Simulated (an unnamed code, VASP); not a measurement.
## Cross-check of SiO2 between VASP and the unnamed code

Aim: how closely do two programs agree when they are given the same cell, functional and k mesh? The cell is taken from a series of runs on this material, whose earlier steps may have relaxed, scaled, displaced or heated it; both programs get it as it stands.

Method: plane waves, with VASP 6.6.1 beside it; PBEsol, in the unnamed code.

## (1) Set-up

Symmetry: P3_221, No. 154, trigonal system. Conventional cell: a = 4.952 Å, b = 4.952 Å, c = 5.446 Å, α = 90.00°, β = 90.00°, γ = 120.00°. Nearest to Si lie 4 O at 1.62 Å. O has 2 Si at 1.62 Å nearest. Farther neighbours and most contacts between anions are not listed.

Structure file:

```xyz
9
Lattice="4.9516 0.0000 0.0000 -2.4758 4.2882 0.0000 0.0000 0.0000 5.4456" Properties=species:S:1:pos:R:3 pbc="T T T"
Si   -1.1656    2.0189    1.8152
Si    1.3102    2.2693    0.0000
Si    2.3312    0.0000    3.6304
O    -1.0917    3.1465    2.9802
O     0.7950    3.6604    4.7954
O     0.2967    1.7695    1.1650
O     1.3841    1.1417    4.2805
O     2.7725    2.5186    0.6502
O     3.2708    0.6278    2.4654
```

## (2) VASP: relaxation of cell and atoms, PBEsol

The relaxed volume is the usual yardstick between codes: in a stiff, nearly cubic crystal its relative difference is about their pressure difference at one cell divided by the bulk modulus.

Lines of VASP's logs that name or quote its potential files are left out.

File INCAR:

```
SYSTEM = SiO2
PREC = Accurate
ENCUT = 600
EDIFF = 1E-07
NELM = 120
ISMEAR = 0
SIGMA = 0.01
LREAL = .FALSE.
ALGO = Normal
GGA = PS
NBANDS = 33
LORBIT = 11
LWAVE = .FALSE.
LCHARG = .FALSE.
ISIF = 3
IBRION = 2
NSW = 80
EDIFFG = -0.005
LASPH = .TRUE.
GGA_COMPAT = .FALSE.
NELMIN = 4
EFERMI = MIDGAP
KPAR = 2
```

File POSCAR:

```
SiO2
1.0
    4.9515710000      0.0000000000      0.0000000000
   -2.4757860000      4.2881860000      0.0000000000
    0.0000000000      0.0000000000      5.4455820000
Si O
3 6
Direct
    0.0000000135      0.4708000073      0.3333333333
    0.5292001131      0.5291999927      0.0000000000
    0.4708000754      0.0000000000      0.6666666667
    0.1464100013      0.7337538530      0.5472742858
    0.5873440832      0.8535903060      0.8806076192
    0.2662462340      0.4126560742      0.2139409525
    0.4126561167      0.2662463802      0.7860588639
    0.8535902785      0.5873439258      0.1193923808
    0.7337536048      0.1464096940      0.4527257142
```

File KPOINTS:

```
Automatic mesh
0
Gamma
6 6 4
0 0 0
```

The projector-augmented-wave data sets are Si and O (PBE family, release 64).

The run is started by

```bash
mpirun -np 2 vasp_std
```

Numbers of over 12 decimals in the logs are rounded to 6 here.

What it wrote:

```text
[banner, memory and clock lines left out]
running    2 mpi-ranks, on    1 nodes
 distrk:  each k-point on    1 cores,    2 groups
 distr:  one band on    1 cores,    1 groups

 POSCAR found type information on POSCAR SiO
 POSCAR found :  2 types and       9 ions
|                                                                             |
|               ----> ADVICE to this user running VASP <----                  |
|                                                                             |
|     You enforced a specific xc type in the INCAR file but a different       |
|     [... a line on the potential file left out ...]
|     I HOPE YOU KNOW WHAT YOU ARE DOING!                                     |
|                                                                             |

 LDA part: xc-table for (Slater+PW92), standard interpolation
 POSCAR, INCAR and KPOINTS ok, starting setup
 FFT: planning ... GRIDC
 FFT: planning ... GRID_SOFT
 FFT: planning ... GRID
 WAVECAR not read
 entering main loop
       N       E                     dE             d eps       ncg     rms          rms(c)
DAV:   1     0.297718834180E+03    0.29772E+03   -0.27265E+04  1584   0.151E+03
DAV:   2    -0.623076432768E+02   -0.36003E+03   -0.34782E+03  2009   0.320E+02
DAV:   3    -0.824235242103E+02   -0.20116E+02   -0.20026E+02  1991   0.800E+01
DAV:   4    -0.826581412961E+02   -0.23462E+00   -0.23434E+00  1984   0.960E+00
DAV:   5    -0.826617651701E+02   -0.36239E-02   -0.36225E-02  1975   0.118E+00    0.245E+01
DAV:   6    -0.741169751793E+02    0.85448E+01   -0.32362E+01  1864   0.303E+01    0.120E+01
DAV:   7    -0.740534511881E+02    0.63524E-01   -0.85224E-01  1952   0.465E+00    0.442E+00
DAV:   8    -0.740236336761E+02    0.29818E-01   -0.42727E-02  1927   0.162E+00    0.153E+00
DAV:   9    -0.740284630819E+02   -0.48294E-02   -0.17500E-02  1920   0.990E-01    0.339E-01
DAV:  10    -0.740302243838E+02   -0.17613E-02   -0.35522E-03  1967   0.311E-01    0.955E-02
DAV:  11    -0.740301711239E+02    0.53260E-04   -0.10900E-03  1992   0.189E-01    0.229E-02
DAV:  12    -0.740301747485E+02   -0.36246E-05   -0.37352E-05  2007   0.363E-02    0.163E-02
DAV:  13    -0.740301783801E+02   -0.36316E-05   -0.17217E-05  1904   0.217E-02    0.381E-03
DAV:  14    -0.740301788504E+02   -0.47031E-06   -0.69811E-07  2015   0.476E-03    0.778E-04
DAV:  15    -0.740301788430E+02    0.73842E-08   -0.57168E-08  1352   0.132E-03
   1 F= -.74030179E+02 E0= -.74030179E+02  d E =-.740302E+02
[...]
2 F= -.74030078E+02 E0= -.74030078E+02  d E =0.100889E-03
[...]
3 F= -.74030349E+02 E0= -.74030349E+02  d E =-.169931E-03
[...]
4 F= -.74030386E+02 E0= -.74030386E+02  d E =-.374548E-04
[...]
5 F= -.74030402E+02 E0= -.74030402E+02  d E =-.535246E-04
[...]
6 F= -.74030403E+02 E0= -.74030403E+02  d E =-.354227E-06
[...]
7 F= -.74030410E+02 E0= -.74030410E+02  d E =-.795188E-05
 curvature:  -0.33 expect dE=-0.288E-05 dE for cont linesearch -0.655E-08
 trial: gam= 0.14201 g(F)=  0.850E-05 g(S)=  0.341E-06 ort = 0.143E-05 (trialstep = 0.573E+00)
 search vector abs. value=  0.113E-04
 bond charge predicted
       N       E                     dE             d eps       ncg     rms          rms(c)
DAV:   1    -0.740304143123E+02   -0.40200E-05   -0.96152E-04  1590   0.194E-01    0.718E-03
DAV:   2    -0.740304152027E+02   -0.89042E-06   -0.19054E-05  1980   0.260E-02    0.289E-03
DAV:   3    -0.740304150287E+02    0.17406E-06   -0.27609E-07  1710   0.380E-03    0.143E-03
DAV:   4    -0.740304149879E+02    0.40810E-07   -0.13391E-07  1005   0.273E-03
   8 F= -.74030415E+02 E0= -.74030415E+02  d E =-.473748E-05
 ZBRENT: can't locate minimum, use default step
 trial-energy change:   -0.000005  1 .order   -0.000005   -0.000005   -0.000005
 step:   2.2908(harm=  4.8906)  dis= 0.00048  next Energy=   -74.030432 (dE=-0.221E-04)
 reached required accuracy - stopping structural energy minimisation
```

OUTCAR, selected parts (step 2):

```text
ion  position               nearest neighbor table
   1  0.000  0.471  0.333-   6 1.62   9 1.62   8 1.62   4 1.62   2 3.08   3 3.08   3 3.08   2 3.08

  LATTYP: Found a hexagonal cell.
 ALAT       =     4.9515710000
 C/A-ratio  =     1.0997685381

 Subroutine GETGRP returns: Found  6 space group operations
 (whereof  2 operations were pure point group operations)

The static configuration has the point symmetry C_2 .
 The point group associated with its full space group is D_3 .

 Found     24 irreducible k-points:

   k-points           NKPTS =     24   k-points in BZ     NKDIM =     24   number of bands    NBANDS=     33

   dimension x,y,z NGX =    40 NGY =   40 NGZ =   48
   dimension x,y,z NGXF=    80 NGYF=   80 NGZF=   96

   ENCUT  =  600.0 eV  44.10 Ry    6.64 a.u.   9.89  9.89 10.88*2*pi/ulx,y,z

   NELECT =      48.0000    total number of electrons

 k-points in reciprocal lattice and weights: Automatic mesh
   0.00000000  0.00000000  0.00000000       0.007
   0.16666667 -0.00000000  0.00000000       0.042
   0.33333333  0.00000000  0.00000000       0.042
   0.50000000  0.00000000  0.00000000       0.021
   0.16666667  0.16666667  0.00000000       0.042
   0.33333333  0.16666667  0.00000000       0.083
   0.33333333  0.33333333  0.00000000       0.014
   0.00000000  0.00000000  0.25000000       0.014
   0.16666667 -0.00000000  0.25000000       0.042
[...]
0.33333333  0.16666667  0.50000000       0.083
   0.33333333  0.33333333  0.50000000       0.014

 average (electrostatic) potential at core
       1 -86.4317       2 -86.4317       3 -86.4318       4 -72.5107       5 -72.5107
       6 -72.5107       7 -72.5107       8 -72.5107       9 -72.5107

 E-fermi :   3.6883

 k-point     1 :       0.0000    0.0000    0.0000
  band No.  band energies     occupation
    ...
     20      -0.1604      2.00000
     21      -0.1604      2.00000
     22       0.1622      2.00000
     23       0.5183      2.00000
     24       0.5183      2.00000
     25       6.5423      0.00000
     26       9.8681      0.00000
     27       9.8681      0.00000
     28      10.3008      0.00000
     29      10.3008      0.00000
    ...

 k-point     2 :       0.1667   -0.0000    0.0000
  band No.  band energies     occupation
    ...
     20      -0.2168      2.00000
     21      -0.1608      2.00000
     22       0.0651      2.00000
     23       0.5754      2.00000
     24       0.6090      2.00000
     25       6.9652      0.00000
     26       9.8228      0.00000
     27       9.8906      0.00000
     28      10.3458      0.00000
     29      10.4527      0.00000
    ...

 k-point     3 :       0.3333    0.0000    0.0000
  band No.  band energies     occupation
    ...
     20      -0.2574      2.00000
     21      -0.1741      2.00000
     22       0.0175      2.00000
     23       0.5941      2.00000
     24       0.7445      2.00000
     25       7.9566      0.00000
     26       9.8392      0.00000
     27       9.9547      0.00000
     28      10.4695      0.00000
     29      10.8184      0.00000
    ...

  Total       -0.0060319     -0.0060319     -0.0038878      0.0000000      0.0000000     -0.0000000
  in kB       -0.0834572     -0.0834572     -0.0537923      0.0000000      0.0000000     -0.0000000
  external PRESSURE =      -0.0735689 kB  Pullay stress =       0.0000000 kB

  energy-cutoff  :      600.00
  volume of cell :      115.80
      direct lattice vectors                 reciprocal lattice vectors
     4.954061970 -0.000000000 -0.000000000     0.201854560  0.116540816 -0.000000000
    -2.477031485  4.290343243  0.000000000     0.000000000  0.233081584 -0.000000000
     0.000000000  0.000000000  5.448087323     0.000000000 -0.000000000  0.183550656

 POSITION                                       TOTAL-FORCE (eV/Angst)
 -----------------------------------------------------------------------------------
     -1.16519      2.01816      1.81603        -0.001095      0.001896      0.000000
      1.31184      2.27218      0.00000        -0.001095     -0.001896      0.000000
      2.33037     -0.00000      3.63206         0.002190     -0.000000      0.000000
     -1.09223      3.14674      2.98157        -0.002411     -0.003096      0.002636
      0.79424      3.66288      4.79759        -0.001476      0.003637      0.002636
      0.29799      1.77108      1.16554         0.003887     -0.000540      0.002636
      1.38480      1.14361      4.28255        -0.002411      0.003096     -0.002636
      2.77502      2.51927      0.65049         0.003887      0.000540     -0.002636
      3.27127      0.62747      2.46652        -0.001476     -0.003637     -0.002636
 -----------------------------------------------------------------------------------
    total drift:                                0.000936     -0.000974      0.001572

  FREE ENERGIE OF THE ION-ELECTRON SYSTEM (eV)
  ---------------------------------------------------
  free  energy   TOTEN  =       -74.0304149879 eV

  energy  without entropy=      -74.0304149879  energy(sigma->0) =      -74.03041499

 reached required accuracy - stopping structural energy minimisation

 total charge
# of ion       s       p       d       tot
------------------------------------------
    1        0.646   0.996   0.000   1.642
    2        0.646   0.996   0.000   1.642
    3        0.646   0.996   0.000   1.642
    4        1.541   3.679   0.000   5.220
    5        1.541   3.679   0.000   5.220
    6        1.541   3.679   0.000   5.220
    7        1.541   3.679   0.000   5.220
    8        1.541   3.679   0.000   5.220
    9        1.541   3.679   0.000   5.220
--------------------------------------------------
tot         11.184  25.063   0.000  36.248

[... 3 further parts left out ...]
```

CONTCAR:

```
SiO2
   1.00000000000000
     4.9540619695297634   -0.0000000002903748   -0.0000000000000000
    -2.4770314852678865    4.2903432426235923    0.0000000000000000
     0.0000000000000000    0.0000000000000000    5.4480873227654927
  Si              O
     3     6
Direct
     0.0000000135000108    0.4703963620003807    0.3333333332999970
     0.5296037583996102    0.5296036379996074    0.0000000000000000
     0.4703964301003815    0.0000000000000117    0.6666666667000030
     0.1462514274609355    0.7334463296112318    0.5472682893673588
     0.5871951336502759    0.8537488798390639    0.8806016227673577
     0.2665537573887881    0.4128050237497095    0.2139349560673617
     0.4128050662497081    0.2665539035887900    0.7860648603326443
     0.8537488523390631    0.5871949762502737    0.1193983772326424
     0.7334460814112289    0.1462511201609364    0.4527317106326412
```

The PAW data sets were made with PBE, which is usual practice but a small mismatch for other functionals. The run keeps the 6 symmetry operations of its start, so it cannot find a distortion of lower symmetry.

(Continued in part 2 of 2.)

[Lines on the potential files, build, host, timing and source positions are cut from VASP's logs without a mark.]

[Logs are printed without paths, hosts, clocks, repeated set-up lines and the standing remarks that a program may print on its own settings, such as how far it seeks lower states.]

[Hosts, paths, dates, database ids (printed as entryN), source tags and the programs' standing remarks are cut or masked in the printed files.]

[VASP runs that did not converge can be left out without a line of their own.]
